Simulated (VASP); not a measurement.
## CuSe2: cell size against the level of theory

Aim: relax CuSe2 at several levels and hold each cell against experiment. The levels: PBEsol, LDA, PBE, r2SCAN and PBEsol + D3(BJ). The start is a cell from a database of measured crystal structures.

Method: PBEsol, no spin polarisation; plane waves and PAW (Cu, Se), in the first sound run; inputs show where later runs differ, in VASP 6.6.1.

## (1) The starting structure

Before any relaxation, the start is as follows. The structure is orthorhombic, space group Pnnm (No. 58). Conventional cell: a = 5.025 Å, b = 6.194 Å, c = 3.745 Å, α = 90.00°, β = 90.00°, γ = 90.00°. Nearest to Cu lie 6 Se at 2.56 Å. Nearest to Se lie 1 Se at 2.33 Å and 3 Cu at 2.56 Å. Farther neighbours and most contacts between anions are not listed.

Coordinates:

```cif
data_structure
_symmetry_space_group_name_H-M 'P 1'
_symmetry_Int_Tables_number 1
_cell_length_a 5.0252
_cell_length_b 6.1941
_cell_length_c 3.7447
_cell_angle_alpha 90.000
_cell_angle_beta 90.000
_cell_angle_gamma 90.000
_cell_volume 116.56
loop_
_atom_site_label
_atom_site_type_symbol
_atom_site_fract_x
_atom_site_fract_y
_atom_site_fract_z
_atom_site_occupancy
Cu1 Cu 0.00000 0.00000 0.00000 1
Cu2 Cu 0.50000 0.50000 0.50000 1
Se3 Se 0.81650 0.61510 0.00000 1
Se4 Se 0.18350 0.38490 0.00000 1
Se5 Se 0.31650 0.88490 0.50000 1
Se6 Se 0.68350 0.11510 0.50000 1
```

## (2) Relaxation with PBEsol

Properties are meant for the cell that this level of theory prefers, so cell and atoms are relaxed first (ISIF = 3) until forces and stress are small; EDIFFG sets the threshold. PBEsol restores the gradient expansion of exchange and is tuned for the cells of solids.

File INCAR:

```
SYSTEM = CuSe2
PREC = Accurate
ENCUT = 520
EDIFF = 1E-06
NELM = 100
ISMEAR = -1
SIGMA = 0.05
LREAL = .FALSE.
ALGO = Normal
GGA = PS
NBANDS = 29
LASPH = .TRUE.
LORBIT = 11
LWAVE = .FALSE.
LCHARG = .FALSE.
KPAR = 2
IBRION = 2
NSW = 60
ISIF = 3
EDIFFG = -0.01
```

File POSCAR:

```
CuSe2
1.0
    5.0252000000      0.0000000000      0.0000000000
    0.0000000000      6.1941000000      0.0000000000
    0.0000000000      0.0000000000      3.7447000000
Cu Se
2 4
Direct
    0.0000000000      0.0000000000      0.0000000000
    0.5000000000      0.5000000000      0.5000000000
    0.8165000000      0.6151000000      0.0000000000
    0.1835000000      0.3849000000      0.0000000000
    0.3165000000      0.8849000000      0.5000000000
    0.6835000000      0.1151000000      0.5000000000
```

File KPOINTS:

```
Automatic mesh
0
Gamma
4 3 5
0 0 0
```

Potentials, in the order of the species: Cu and Se (PBE family, release 64).

Run with:

```bash
mpirun -np 2 vasp_std
```

The program printed:

```text
[banner, memory and clock lines left out]
running    2 mpi-ranks, on    1 nodes
 distrk:  each k-point on    1 cores,    2 groups
 distr:  one band on    1 cores,    1 groups

 POSCAR found type information on POSCAR CuSe
 POSCAR found :  2 types and       6 ions
|                                                                             |
|               ----> ADVICE to this user running VASP <----                  |
|                                                                             |
|     You enforced a specific xc type in the INCAR file but a different       |
|     [... a line on the potential file left out ...]
|     I HOPE YOU KNOW WHAT YOU ARE DOING!                                     |
|                                                                             |

 LDA part: xc-table for (Slater+PW92), standard interpolation
 POSCAR, INCAR and KPOINTS ok, starting setup
 FFT: planning ... GRIDC
 FFT: planning ... GRID_SOFT
 FFT: planning ... GRID
 WAVECAR not read
 entering main loop
       N       E                     dE             d eps       ncg     rms          rms(c)
DAV:   1     0.387512907194E+03    0.38751E+03   -0.19748E+04  1044   0.175E+03
DAV:   2     0.235850177207E+02   -0.36393E+03   -0.35012E+03  1054   0.377E+02
DAV:   3    -0.246527582891E+02   -0.48238E+02   -0.46267E+02  1467   0.152E+02
DAV:   4    -0.272561996905E+02   -0.26034E+01   -0.25638E+01  1427   0.347E+01
DAV:   5    -0.273324504601E+02   -0.76251E-01   -0.76127E-01  1348   0.535E+00    0.168E+01
DAV:   6    -0.295257890991E+02   -0.21933E+01   -0.54852E+01  1301   0.179E+02    0.138E+01
DAV:   7    -0.247524606945E+02    0.47733E+01   -0.15236E+01  1328   0.101E+02    0.441E+00
DAV:   8    -0.248437061750E+02   -0.91245E-01   -0.43242E+00  1654   0.495E+01    0.380E+00
DAV:   9    -0.246863344183E+02    0.15737E+00   -0.12925E+00  1505   0.264E+01    0.596E-01
DAV:  10    -0.246932226358E+02   -0.68882E-02   -0.82885E-02  1641   0.523E+00    0.456E-01
DAV:  11    -0.246894393434E+02    0.37833E-02   -0.15889E-02  1670   0.361E+00    0.127E-01
DAV:  12    -0.246896062361E+02   -0.16689E-03   -0.37598E-03  1641   0.660E-01    0.345E-02
DAV:  13    -0.246895966577E+02    0.95784E-05   -0.69180E-05  1422   0.546E-02    0.299E-02
DAV:  14    -0.246895853260E+02    0.11332E-04   -0.56439E-05  1532   0.219E-01    0.480E-03
DAV:  15    -0.246895866167E+02   -0.12907E-05   -0.15465E-05  1502   0.315E-02    0.561E-03
DAV:  16    -0.246895864954E+02    0.12129E-06   -0.66718E-08   667   0.387E-03
   1 F= -.24689586E+02 E0= -.24675237E+02  d E =-.246896E+02
 curvature:   0.00 expect dE= 0.000E+00 dE for cont linesearch  0.000E+00
 trial: gam= 0.00000 g(F)=  0.488E-01 g(S)=  0.427E-01 ort = 0.000E+00 (trialstep = 0.100E+01)
 search vector abs. value=  0.914E-01
 bond charge predicted
       N       E                     dE             d eps       ncg     rms          rms(c)
DAV:   1    -0.253202189531E+02   -0.63063E+00   -0.11447E+01  1364   0.575E+01    0.664E+00
DAV:   2    -0.253689701085E+02   -0.48751E-01   -0.80899E+00  1276   0.777E+01    0.463E+00
DAV:   3    -0.247511463333E+02    0.61782E+00   -0.21685E+00  1180   0.501E+01    0.101E+00
DAV:   4    -0.247644945153E+02   -0.13348E-01   -0.46966E-01  1601   0.764E+00    0.113E+00
DAV:   5    -0.247418474308E+02    0.22647E-01   -0.90793E-02  1554   0.867E+00    0.290E-01
DAV:   6    -0.247426055279E+02   -0.75810E-03   -0.13000E-02  1618   0.103E+00    0.175E-01
DAV:   7    -0.247423597997E+02    0.24573E-03   -0.66308E-04  1626   0.682E-01    0.426E-02
DAV:   8    -0.247423395262E+02    0.20274E-04   -0.12199E-04  1582   0.295E-01    0.152E-02
DAV:   9    -0.247423397675E+02   -0.24133E-06   -0.29239E-05  1729   0.945E-02    0.956E-03
DAV:  10    -0.247423379759E+02    0.17916E-05   -0.84499E-06  1369   0.856E-02    0.186E-03
DAV:  11    -0.247423379360E+02    0.39941E-07   -0.21613E-06   716   0.133E-02
   2 F= -.24742338E+02 E0= -.24730018E+02  d E =-.527514E-01
[... from here on, the cycles between the ionic steps are left out ...]
   3 F= -.24743592E+02 E0= -.24731577E+02  d E =-.540051E-01
   4 F= -.24745781E+02 E0= -.24734073E+02  d E =-.218948E-02
   5 F= -.24745790E+02 E0= -.24734116E+02  d E =-.219885E-02
   6 F= -.24746903E+02 E0= -.24735398E+02  d E =-.111269E-02
   7 F= -.24747068E+02 E0= -.24735629E+02  d E =-.127780E-02
   8 F= -.24747077E+02 E0= -.24735652E+02  d E =-.128705E-02
   9 F= -.24747078E+02 E0= -.24735656E+02  d E =-.128798E-02
  10 F= -.24747076E+02 E0= -.24735663E+02  d E =-.128521E-02
  11 F= -.24747109E+02 E0= -.24735657E+02  d E =-.329370E-04
 trial-energy change:   -0.000033  1 .order   -0.000034   -0.000039   -0.000028
 step:   4.3159(harm=  4.3159)  dis= 0.00258  next Energy=   -24.747146 (dE=-0.701E-04)
 bond charge predicted
       N       E                     dE             d eps       ncg     rms          rms(c)
DAV:   1    -0.247470605299E+02    0.48006E-04   -0.11356E-02  1054   0.529E-01    0.466E-02
DAV:   2    -0.247471334940E+02   -0.72964E-04   -0.94340E-04  1513   0.267E-01    0.175E-02
DAV:   3    -0.247471327389E+02    0.75510E-06   -0.57131E-05  1415   0.188E-01    0.148E-02
DAV:   4    -0.247471307746E+02    0.19643E-05   -0.66101E-06  1063   0.726E-02    0.819E-03
DAV:   5    -0.247471304250E+02    0.34963E-06   -0.26421E-06   800   0.166E-02
  12 F= -.24747130E+02 E0= -.24735584E+02  d E =-.548142E-04
 curvature:  -2.15 expect dE=-0.447E-04 dE for cont linesearch -0.266E-05
 trial: gam= 0.00000 g(F)=  0.130E-04 g(S)=  0.774E-05 ort =-0.633E-05 (trialstep = 0.183E+01)
 search vector abs. value=  0.208E-04
 reached required accuracy - stopping structural energy minimisation
```

Elapsed: 1.9 min, on 2 MPI ranks of AMD EPYC 9R45, shared host; peak memory 0.46 GiB; 3.7 min of CPU time.

The logs omit lines about the potential files and the build; timing stands in the text.

From OUTCAR (step 2):

```text
ion  position               nearest neighbor table
   1  0.000  0.000  0.000-   3 2.56   4 2.56   5 2.56   6 2.56   5 2.56   6 2.56
   2  0.500  0.500  0.500-   5 2.56   6 2.56   3 2.56   4 2.56   3 2.56   4 2.56
   3  0.816  0.615  0.000-   4 2.33   1 2.56   2 2.56   2 2.56
   4  0.184  0.385  0.000-   3 2.33   1 2.56   2 2.56   2 2.56
   5  0.316  0.885  0.500-   6 2.33   2 2.56   1 2.56   1 2.56
   6  0.684  0.115  0.500-   5 2.33   2 2.56   1 2.56   1 2.56

  LATTYP: Found a simple orthorhombic cell.
 ALAT       =     3.7447000000
 B/A-ratio  =     1.3419499559
 C/A-ratio  =     1.6540977915

 Subroutine GETGRP returns: Found  8 space group operations
 (whereof  4 operations were pure point group operations)

The static configuration has the point symmetry C_2h.
 The point group associated with its full space group is D_2h.

 Found     18 irreducible k-points:

   k-points           NKPTS =     18   k-points in BZ     NKDIM =     18   number of bands    NBANDS=     29

   dimension x,y,z NGX =    40 NGY =   48 NGZ =   28
   dimension x,y,z NGXF=    80 NGYF=   96 NGZF=   56

   ENCUT  =  520.0 eV  38.22 Ry    6.18 a.u.   9.34 11.52  6.96*2*pi/ulx,y,z

   NELECT =      46.0000    total number of electrons

 k-points in reciprocal lattice and weights: Automatic mesh
   0.00000000  0.00000000  0.00000000       0.017
   0.25000000  0.00000000  0.00000000       0.033
   0.50000000  0.00000000  0.00000000       0.017
   0.00000000  0.33333333  0.00000000       0.033
   0.25000000  0.33333333  0.00000000       0.067
   0.50000000  0.33333333  0.00000000       0.033
   0.00000000  0.00000000  0.20000000       0.033
   0.25000000  0.00000000  0.20000000       0.067
   0.50000000  0.00000000  0.20000000       0.033
[...]
0.25000000  0.33333333  0.40000000       0.133
   0.50000000  0.33333333  0.40000000       0.067

 average (electrostatic) potential at core
       1 -65.9006       2 -65.9006       3 -53.6147       4 -53.6147       5 -53.6147
       6 -53.6147

 E-fermi :   5.3119

 k-point     1 :       0.0000    0.0000    0.0000
  band No.  band energies     occupation
    ...
     17       2.4272      2.00000
     18       2.4429      2.00000
     19       2.5577      2.00000
     20       3.5307      2.00000
     21       3.7517      2.00000
     22       6.0841      0.00000
     23       6.1034      0.00000
     24       6.4606      0.00000
     25       6.8504      0.00000
     26       7.9182      0.00000
    ...

 k-point     2 :       0.2500    0.0000    0.0000
  band No.  band energies     occupation
    ...
     17       2.5646      2.00000
     18       2.6646      2.00000
     19       2.7459      2.00000
     20       4.2038      2.00000
     21       4.2101      2.00000
     22       5.5224      0.02929
     23       5.8539      0.00004
     24       6.0845      0.00000
     25       6.4533      0.00000
     26       6.8135      0.00000
    ...

 k-point     3 :       0.5000    0.0000    0.0000
  band No.  band energies     occupation
    ...
     20       3.9747      2.00000
     21       5.1219      1.95624
     22       5.1219      1.95624
     23       5.3599      0.55394
     24       5.3599      0.55394
     25       6.4315      0.00000
     26       6.4315      0.00000
     27       9.1382      0.00000
     28       9.1382      0.00000
     29      10.6370      0.00000

  Total        0.0089434     -0.0016788     -0.0296565      0.0000000      0.0000000      0.0000000
  in kB        0.1269190     -0.0238243     -0.4208643      0.0000000      0.0000000      0.0000000
  external PRESSURE =      -0.1059232 kB  Pullay stress =       0.0000000 kB

  energy-cutoff  :      520.00
  volume of cell :      112.90
      direct lattice vectors                 reciprocal lattice vectors
     4.967507925  0.000000000  0.000000000     0.201308184  0.000000000  0.000000000
    -0.000000000  6.124704761  0.000000000    -0.000000000  0.163273176  0.000000000
     0.000000000  0.000000000  3.710773563     0.000000000  0.000000000  0.269485589

 POSITION                                       TOTAL-FORCE (eV/Angst)
 -----------------------------------------------------------------------------------
      4.96751      0.00000      0.00000         0.000000      0.000000      0.000000
      2.48375      3.06235      1.85539         0.000000      0.000000      0.000000
      4.02164      3.78320      3.71077        -0.007028      0.004270      0.000000
      0.94587      2.34151      0.00000         0.007028     -0.004270      0.000000
      1.53788      5.40386      1.85539        -0.007028     -0.004270      0.000000
      3.42963      0.72085      1.85539         0.007028      0.004270      0.000000
 -----------------------------------------------------------------------------------
    total drift:                               -0.000000      0.000000     -0.000000

  FREE ENERGIE OF THE ION-ELECTRON SYSTEM (eV)
  ---------------------------------------------------
  free  energy   TOTEN  =       -24.7471304250 eV

  energy  without entropy=      -24.7240376650  energy(sigma->0) =      -24.73558404

 reached required accuracy - stopping structural energy minimisation

 total charge
# of ion       s       p       d       tot
------------------------------------------
    1        0.378   0.371   9.181   9.930
    2        0.378   0.371   9.181   9.930
    3        1.492   2.223   0.061   3.776
    4        1.492   2.223   0.061   3.776
    5        1.492   2.223   0.061   3.776
    6        1.492   2.223   0.061   3.776
--------------------------------------------------
tot          6.726   9.634  18.604  34.964

[... 3 further parts left out ...]
```

This run has no spin polarisation, although Cu can carry a moment. The k-mesh is coarse for a metal. The PAW data sets were made with PBE, which is usual practice but a small mismatch for other functionals. The run keeps the 8 symmetry operations of its start, so it cannot find a distortion of lower symmetry.

The steps of the relaxation:

| step | energy less that of the first step (eV) | largest force (eV/Å) | pressure (GPa) | volume (Å³) |
| --- | --- | --- | --- | --- |
| 1 | 0.0000 | 0.5027 | -1.72 | 116.56 |
| 2 | -0.0528 | 0.1610 | 0.00 | 113.07 |
| 3 | -0.0540 | 0.0946 | 0.34 | 112.36 |
| 4 | -0.0562 | 0.0062 | -0.05 | 112.90 |
| 5 | -0.0562 | 0.0170 | -0.15 | 112.96 |
| 6 | -0.0573 | 0.0133 | 0.03 | 112.92 |
| 7 | -0.0575 | 0.0128 | -0.02 | 112.89 |
| 8 | -0.0575 | 0.0130 | 0.01 | 112.89 |
| 9 | -0.0575 | 0.0131 | -0.12 | 112.89 |
| 10 | -0.0575 | 0.0132 | 0.00 | 112.88 |
| 11 | -0.0575 | 0.0089 | 0.09 | 112.89 |
| 12 | -0.0575 | 0.0082 | -0.01 | 112.90 |

```csv
"conventional cell, symmetrised",before,after,change
a (Å),5.025,4.968,-1.1 %
b (Å),6.194,6.125,-1.1 %
c (Å),3.745,3.711,-0.9 %
volume (Å³/atom),19.43,18.82,-3.1 %
```

The atoms that moved most (Å, as changes of fractional coordinates times the final cell):

| atom | dx | dy | dz | length |
| --- | --- | --- | --- | --- |
| Se3 | -0.034 | 0.016 | 0.000 | 0.038 |
| Se5 | -0.034 | -0.016 | 0.000 | 0.038 |
| Se6 | 0.034 | 0.016 | 0.000 | 0.038 |
| Se4 | 0.034 | -0.016 | 0.000 | 0.038 |

Final coordinates:

```xyz
6
Lattice="4.9675 0.0000 0.0000 0.0000 6.1247 0.0000 0.0000 0.0000 3.7108" Properties=species:S:1:pos:R:3 pbc="T T T"
Cu    0.0000    0.0000    0.0000
Cu    2.4838    3.0624    1.8554
Se    4.0216    3.7832    0.0000
Se    0.9459    2.3415    0.0000
Se    1.5379    5.4039    1.8554
Se    3.4296    0.7208    1.8554
```

Numbers from this step:

```yaml
electrons: 46
bands: 29
irreducible_k_points: 18
symmetry_operations: 8
free_energy_toten: -24.75 eV
energy_at_zero_smearing: -24.74 eV
fermi_energy: 5.312 eV
pressure: -0.01059 GPa
metallic: yes
scf_cycles_over_all_ionic_steps: 83
```

It ends with a largest force of 0.008 eV/Å and a pressure of -0.01 GPa. The volume lies -3.1 % from that of the database's start, which holds the thermal and zero-point expansion of its experiment. The conventional cell has a = 4.968, b = 6.125 and c = 3.711 Å.

[end of part 1 of 3]

[Lines on the potential files, build, host, timing and source positions are cut from VASP's logs without a mark.]

[Logs are printed without paths, hosts, clocks, repeated set-up lines and the standing remarks that a program may print on its own settings, such as how far it seeks lower states.]

[Hosts, paths, dates, database ids (printed as entryN), source tags and the programs' standing remarks are cut or masked in the printed files.]

[A measured line is paired with the nearest computed mode of its activity, which favours agreement.]

[In band tables of VASP the shares of atoms and orbitals are scaled to a sum of 1 inside the atoms' spheres.]
